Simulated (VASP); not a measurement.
# Sb2PdPt with optB88-vdW: from relaxation to properties

Wanted: the relaxed cell of Sb2PdPt and its properties. The steps: rough relaxation of the start cell, full relaxation (optB88-vdW), single point with fields (optB88-vdW), band structure (optB88-vdW), total and projected DOS (optB88-vdW), zone-centre phonons (optB88-vdW), volume scan with optB88-vdW, fit for optB88-vdW and relaxing the atoms (optB88-vdW), changed input. The cell is invented: it takes the structure of a Materials Project entry for Bi2PdPt (space group 164 there), with some of its atoms replaced by other elements, volume scaled by an estimate. It may not be a known or stable phase. The atoms of the start are displaced at random from the sites of a P-3m1 cell.

Method: optB88-vdW; plane waves and PAW (Pt, Sb, Pd); invented cell, in VASP 6.6.1.

## 1. Starting point

Before any relaxation, the start is as follows. The structure is triclinic, space group P1 (No. 1). Conventional cell: a = 4.046 Å, b = 4.046 Å, c = 5.258 Å, α = 90.00°, β = 90.00°, γ = 120.00°. Nearest to Pt lie 2 Pd at 2.60 to 2.66 Å and 6 Sb at 2.65 to 2.69 Å. Nearest to Sb lie 3 Pt at 2.65 to 2.69 Å and 3 Pd at 2.67 to 2.73 Å. Nearest to Sb lie 3 Pt at 2.66 to 2.68 Å and 3 Pd at 2.66 to 2.71 Å. Pd has 2 Pt at 2.60 to 2.66 Å and 6 Sb at 2.66 to 2.73 Å nearest. It derives from Bi2PdPt. it takes the structure of a Materials Project entry for Bi2PdPt (space group 164 there), with some of its atoms replaced by other elements, volume scaled by an estimate. Farther neighbours are not listed.

## 2. Rough relaxation of the start cell

The start is only an estimate, so a cheap relaxation brings it near a minimum before any careful run. optB88-vdW pairs nonlocal correlation with a B88-type exchange refitted to the binding of molecular dimers. LUSE_VDW switches on a nonlocal correlation term for dispersion.

Contents of INCAR:

```
SYSTEM = Sb2PdPt
PREC = Normal
ENCUT = 400
EDIFF = 1E-05
NELM = 60
ISMEAR = -1
SIGMA = 0.05
LREAL = .FALSE.
ALGO = Fast
GGA = BO
AGGAC = 0
LUSE_VDW = .TRUE.
PARAM1 = 0.1833333333
PARAM2 = 0.22
LASPH = .TRUE.
NBANDS = 21
LORBIT = 11
LWAVE = .FALSE.
LCHARG = .FALSE.
KPAR = 2
IBRION = 2
NSW = 40
ISIF = 3
EDIFFG = -0.04
```

Contents of POSCAR:

```
Sb2PdPt
1.0
    4.0456520000      0.0000000000      0.0000000000
   -2.0228260000      3.5036380000      0.0000000000
    0.0000000000      0.0000000000      5.2576890000
Pt Sb Pd
1 2 1
Direct
   -0.0110310000     -0.0023080000     -0.0029010000
    0.3320250000      0.6688420000      0.2455540000
    0.6606320000      0.3331010000      0.7533680000
   -0.0025890000     -0.0069920000      0.5021230000
```

Contents of KPOINTS:

```
Automatic mesh
0
Gamma
5 5 3
0 0 0
```

The projector-augmented-wave data sets are Pt, Sb and Pd (PBE family, release 64).

Started as:

```
$ mpirun -np 2 vasp_std
```

The log of the run:

```text
[banner, memory and clock lines left out]
running    2 mpi-ranks, on    1 nodes
 distrk:  each k-point on    1 cores,    2 groups
 distr:  one band on    1 cores,    1 groups

 POSCAR found type information on POSCAR PtSbPd
 POSCAR found :  3 types and       4 ions
|                                                                             |
|               ----> ADVICE to this user running VASP <----                  |
|                                                                             |
|     You have switched on vdW-DFT.                                           |
|     This routine was written and supplied by Jiri Klimes. We recommend      |
|     that you carefully read and cite the following publications:            |
|       J. Klimes, D.R. Bowler, A. Michelides                                 |
|          J. Phys.: Cond Matt. 22 022201 (2010)                              |
|       J. Klimes, D.R. Bowler, A. Michelides                                 |
|          Phys. Rev. B. 83, 195131 (2011)                                    |
|     and references therein.                                                 |
|                                                                             |

|                                                                             |
|               ----> ADVICE to this user running VASP <----                  |
|                                                                             |
|     You enforced a specific xc type in the INCAR file but a different       |
|     [... a line on the potential file left out ...]
|     I HOPE YOU KNOW WHAT YOU ARE DOING!                                     |
|                                                                             |

 LDA part: xc-table for (Slater+PW92), standard interpolation
 POSCAR, INCAR and KPOINTS ok, starting setup
 FFT: planning ... GRIDC
 FFT: planning ... GRID_SOFT
 FFT: planning ... GRID
 WAVECAR not read
 entering main loop
       N       E                     dE             d eps       ncg     rms          rms(c)
DAV:   1     0.159452834710E+03    0.15945E+03   -0.11058E+04  1636   0.101E+03
DAV:   2    -0.531100092323E+01   -0.16476E+03   -0.15646E+03  1860   0.232E+02
DAV:   3    -0.112866197919E+02   -0.59756E+01   -0.58843E+01  1844   0.475E+01
DAV:   4    -0.113520608676E+02   -0.65441E-01   -0.65325E-01  1829   0.550E+00
DAV:   5    -0.113532512803E+02   -0.11904E-02   -0.11903E-02  1872   0.767E-01    0.141E+01
RMM:   6    -0.110054811179E+02    0.34777E+00   -0.10360E+00  1596   0.643E+00    0.766E+00
RMM:   7    -0.109204879849E+02    0.84993E-01   -0.16995E-01  1596   0.251E+00    0.325E+00
RMM:   8    -0.108969996203E+02    0.23488E-01   -0.63547E-02  1596   0.168E+00    0.459E-01
RMM:   9    -0.108956935540E+02    0.13061E-02   -0.10073E-02  1596   0.700E-01    0.193E-01
RMM:  10    -0.108958259891E+02   -0.13244E-03   -0.20151E-03  1603   0.284E-01    0.747E-02
RMM:  11    -0.108958594407E+02   -0.33452E-04   -0.42171E-04  1624   0.131E-01    0.348E-02
RMM:  12    -0.108958708548E+02   -0.11414E-04   -0.10386E-04  1508   0.605E-02    0.156E-02
RMM:  13    -0.108958717200E+02   -0.86519E-06   -0.20295E-05  1081   0.282E-02
   1 F= -.10895872E+02 E0= -.10891443E+02  d E =-.108959E+02
 curvature:   0.00 expect dE= 0.000E+00 dE for cont linesearch  0.000E+00
 trial: gam= 0.00000 g(F)=  0.372E-01 g(S)=  0.423E+01 ort = 0.000E+00 (trialstep = 0.100E+01)
 search vector abs. value=  0.426E+01
 bond charge predicted
       N       E                     dE             d eps       ncg     rms          rms(c)
DAV:   1    -0.458249923044E+02   -0.34929E+02   -0.65533E+02  1601   0.207E+02    0.776E+01
RMM:   2    -0.117543953247E+02    0.34071E+02   -0.98332E+01  1596   0.683E+01    0.359E+01
RMM:   3    -0.110430964634E+02    0.71130E+00   -0.47109E+00  1596   0.120E+01    0.249E+01
RMM:   4    -0.107071849756E+02    0.33591E+00   -0.17037E+00  1597   0.747E+00    0.215E+01
RMM:   5    -0.103131212288E+02    0.39406E+00   -0.14192E+00  1599   0.549E+00    0.393E+00
RMM:   6    -0.102799329771E+02    0.33188E-01   -0.30607E-01  1597   0.320E+00    0.258E+00
RMM:   7    -0.102774652108E+02    0.24678E-02   -0.33358E-02  1602   0.900E-01    0.124E+00
RMM:   8    -0.102772801971E+02    0.18501E-03   -0.86879E-03  1599   0.505E-01    0.500E-01
RMM:   9    -0.102772659140E+02    0.14283E-04   -0.45025E-03  1632   0.354E-01    0.778E-02
RMM:  10    -0.102773437494E+02   -0.77835E-04   -0.10381E-03  1672   0.156E-01    0.404E-02
RMM:  11    -0.102773601309E+02   -0.16381E-04   -0.20029E-04  1639   0.691E-02    0.138E-02
RMM:  12    -0.102773627741E+02   -0.26433E-05   -0.35606E-05  1200   0.320E-02
   2 F= -.10277363E+02 E0= -.10258683E+02  d E =0.618509E+00
[... from here on, the cycles between the ionic steps are left out ...]
   3 F= -.11586050E+02 E0= -.11576606E+02  d E =-.690179E+00
   4 F= -.11588560E+02 E0= -.11579455E+02  d E =-.692688E+00
   5 F= -.11588709E+02 E0= -.11579743E+02  d E =-.692838E+00
   6 F= -.11591308E+02 E0= -.11581990E+02  d E =-.259859E-02
   7 F= -.11592192E+02 E0= -.11582628E+02  d E =-.348260E-02
   8 F= -.11592118E+02 E0= -.11582016E+02  d E =-.340858E-02
   9 F= -.11592456E+02 E0= -.11582684E+02  d E =-.374664E-02
  10 F= -.11592450E+02 E0= -.11582614E+02  d E =-.374044E-02
  11 F= -.11592461E+02 E0= -.11582623E+02  d E =-.375122E-02
 curvature:  -0.68 expect dE=-0.519E-03 dE for cont linesearch -0.435E-06
 trial: gam= 0.20661 g(F)=  0.527E-03 g(S)=  0.236E-03 ort =-0.499E-04 (trialstep = 0.110E+01)
 search vector abs. value=  0.909E-03
 bond charge predicted
       N       E                     dE             d eps       ncg     rms          rms(c)
DAV:   1    -0.115939675380E+02   -0.15018E-02   -0.19606E-01  1596   0.248E+00    0.232E-01
RMM:   2    -0.115932577358E+02    0.70980E-03   -0.79366E-03  1596   0.601E-01    0.118E-01
RMM:   3    -0.115930666210E+02    0.19111E-03   -0.11358E-03  1596   0.238E-01    0.449E-02
RMM:   4    -0.115930470892E+02    0.19532E-04   -0.20120E-04  1596   0.956E-02    0.300E-02
RMM:   5    -0.115930345810E+02    0.12508E-04   -0.55667E-05  1552   0.490E-02    0.140E-02
RMM:   6    -0.115930339784E+02    0.60263E-06   -0.13416E-05   933   0.242E-02
  12 F= -.11593034E+02 E0= -.11583200E+02  d E =-.573432E-03
 trial-energy change:   -0.000573  1 .order   -0.000532   -0.000826   -0.000238
 step:   1.3850(harm=  1.5397)  dis= 0.00390  next Energy=   -11.593066 (dE=-0.605E-03)
 reached required accuracy - stopping structural energy minimisation
```

The job ended after 91 s (2 MPI ranks of Intel Xeon 6975P-C (Granite Rapids), shared host; peak memory 0.57 GiB).

Lines that name or quote the potential files are left out of all logs, and their timing lines are given in words.

OUTCAR, selected parts (step 2):

```text
ion  position               nearest neighbor table
   1  0.989  0.998  0.997-   4 2.60   2 2.65   3 2.66   4 2.66   3 2.66   3 2.68   2 2.69   2 2.69

  LATTYP: Found a hexagonal cell.
 ALAT       =     4.0456520000
 C/A-ratio  =     1.2995900290

 Subroutine GETGRP returns: Found  1 space group operations
 (whereof  1 operations were pure point group operations)

The static configuration has the point symmetry C_1 .

 Found     38 irreducible k-points:

   k-points           NKPTS =     38   k-points in BZ     NKDIM =     38   number of bands    NBANDS=     21

   dimension x,y,z NGX =    20 NGY =   20 NGZ =   28
   dimension x,y,z NGXF=    40 NGYF=   40 NGZF=   56

   ENCUT  =  400.0 eV  29.40 Ry    5.42 a.u.   6.60  6.60  8.57*2*pi/ulx,y,z

   NELECT =      30.0000    total number of electrons

 k-points in reciprocal lattice and weights: Automatic mesh
   0.00000000  0.00000000  0.00000000       0.013
   0.20000000 -0.00000000  0.00000000       0.027
   0.00000000  0.20000000  0.00000000       0.027
  -0.20000000  0.20000000  0.00000000       0.027
   0.40000000 -0.00000000  0.00000000       0.027
   0.00000000  0.40000000  0.00000000       0.027
  -0.40000000  0.40000000  0.00000000       0.027
   0.20000000  0.20000000  0.00000000       0.027
  -0.20000000  0.40000000  0.00000000       0.027
[...]
0.20000000  0.40000000  0.33333333       0.027
  -0.40000000 -0.40000000  0.33333333       0.027

 average (electrostatic) potential at core
       1 -65.3911       2 -84.3295       3 -84.3290       4 -71.9730

 E-fermi :   8.8748

 k-point     1 :       0.0000    0.0000    0.0000
  band No.  band energies     occupation
    ...
      8       5.0372      2.00000
      9       5.7623      2.00000
     10       5.7635      2.00000
     11       6.8735      2.00000
     12       6.8760      2.00000
     13       9.1355      0.01080
     14       9.1554      0.00728
     15       9.2619      0.00087
     16      11.2428      0.00000
     17      11.8215      0.00000
    ...

 k-point     2 :       0.2000   -0.0000    0.0000
  band No.  band energies     occupation
    ...
     10       5.8842      2.00000
     11       6.8213      2.00000
     12       6.8761      2.00000
     13       7.1549      2.00000
     14       8.3686      1.99992
     15       8.9759      0.23379
     16      10.1534      0.00000
     17      11.4052      0.00000
     18      12.1684      0.00000
     19      13.0738      0.00000
    ...

 k-point     3 :       0.0000    0.2000    0.0000
  band No.  band energies     occupation
    ...
     10       5.8841      2.00000
     11       6.8236      2.00000
     12       6.8739      2.00000
     13       7.1668      2.00000
     14       8.3559      1.99994
     15       8.9787      0.22251
     16      10.1459      0.00000
     17      11.4061      0.00000
     18      12.1709      0.00000
     19      13.0726      0.00000
    ...

Total vdW correction in eV:      5.6550786

  Total       -0.0251311     -0.0031352     -0.0695864     -0.0148493      0.0046575      0.0071520
  in kB       -0.4714779     -0.0588196     -1.3054924     -0.2785835      0.0873778      0.1341774
  external PRESSURE =      -0.6119300 kB  Pullay stress =       0.0000000 kB

  energy-cutoff  :      400.00
  volume of cell :       85.40
      direct lattice vectors                 reciprocal lattice vectors
     4.212452785  0.002411782 -0.000903159     0.237312944  0.137028229  0.000061654
    -2.104137108  3.644059102  0.000104554    -0.000157058  0.274328571  0.000025072
    -0.001151018 -0.000508943  5.561561081     0.000038541  0.000017095  0.179805641

 POSITION                                       TOTAL-FORCE (eV/Angst)
 -----------------------------------------------------------------------------------
      2.07875      3.64530      5.55924         0.020344     -0.022158     -0.015554
     -0.01669      2.42430      1.35694        -0.002228      0.003619     -0.004298
      2.08424      1.20812      4.19844         0.011256      0.010842      0.006750
      2.10295      3.63356      2.77658        -0.029372      0.007696      0.013102
 -----------------------------------------------------------------------------------
    total drift:                               -0.000093     -0.002910      0.000453

  FREE ENERGIE OF THE ION-ELECTRON SYSTEM (eV)
  ---------------------------------------------------
  free  energy   TOTEN  =       -11.5930339784 eV

  energy  without entropy=      -11.5733663285  energy(sigma->0) =      -11.58320015

Total vdW correction in eV:      5.6551449

 reached required accuracy - stopping structural energy minimisation

 total charge
# of ion       s       p       d       tot
------------------------------------------
    1        0.673   0.533   8.163   9.369
    2        1.177   1.136   0.062   2.375
    3        1.177   1.136   0.061   2.375
    4        0.440   0.456   8.621   9.517
--------------------------------------------------
tot          3.468   3.260  16.907  23.635

[... 3 further parts left out ...]
```

The k-mesh is coarse for a metal. This relaxation is a rough one on cheap settings, only to bring the start near its minimum. The PAW data sets were made with PBE, which is usual practice but a small mismatch for other functionals. After so large a change of volume the plane waves of the start cell no longer fit, so the final stress carries a basis-set error.

The steps of the relaxation:

```
step  energy less that of the first step (eV)  largest force (eV/Å)  pressure (GPa)  volume (Å³)
   1                                   0.0000                0.5522           23.15        74.53
   2                                   0.6185                0.3615          -14.68       107.47
   3                                  -0.6902                0.1578           -1.08        86.16
   4                                  -0.6927                0.1508           -0.28        85.57
   5                                  -0.6928                0.1480           -0.01        85.34
   6                                  -0.6954                0.0885            0.05        85.30
   7                                  -0.6963                0.0545            0.09        85.28
   8                                  -0.6962                0.1077            0.22        85.23
   9                                  -0.6966                0.0673            0.16        85.26
  10                                  -0.6966                0.0808            0.13        85.25
  11                                  -0.6966                0.0708            0.09        85.25
  12                                  -0.6972                0.0339           -0.06        85.40
```

```
     cell as run  before   after   change
           a (Å)   4.046   4.212   +4.1 %
           b (Å)   4.046   4.208   +4.0 %
           c (Å)   5.258   5.562   +5.8 %
           β (°)   90.00   90.02   +0.0 %
           γ (°)  120.00  119.97   -0.0 %
volume (Å³/atom)   18.63   21.35  +14.6 %
```

The atoms that moved most (Å, as changes of fractional coordinates times the final cell):

```
atom      dx      dy      dz  length
 Pd4  -0.009   0.013  -0.015   0.022
 Pt1   0.013   0.008   0.015   0.021
 Sb2  -0.008  -0.014  -0.008   0.018
 Sb3   0.003  -0.007   0.009   0.012
```

The relaxed structure:

```
Pt Sb Pd
1.0
     4.21245    0.00241   -0.00090
    -2.10414    3.64406    0.00010
    -0.00115   -0.00051    5.56156
Pt Sb Pd
1 2 1
Direct
  0.99317 0.99982 0.99973
  0.32832 0.66509 0.24403
  0.66042 0.33120 0.75500
  0.99713 0.99653 0.49939
```

Numbers from this step:

* electrons: 30
* bands: 21
* irreducible k-points: 38
* symmetry operations: 1
* free energy (TOTEN): -11.59 eV
* energy at zero smearing: -11.58 eV
* Fermi energy: 8.875 eV
* pressure: -0.06119 GPa
* metallic: yes
* SCF cycles over all ionic steps: 80

It ends with a largest force of 0.034 eV/Å and a pressure of -0.06 GPa.

(Continued in part 2 of 7.)

[Lines on the potential files, build, host, timing and source positions are cut from VASP's logs without a mark.]

[Logs are printed without paths, hosts, clocks, repeated set-up lines and the standing remarks that a program may print on its own settings, such as how far it seeks lower states.]

[Hosts, paths, dates, database ids (printed as entryN), source tags and the programs' standing remarks are cut or masked in the printed files.]

[A measured line is paired with the nearest computed mode of its activity, which favours agreement.]

[In band tables of VASP the shares of atoms and orbitals are scaled to a sum of 1 inside the atoms' spheres.]
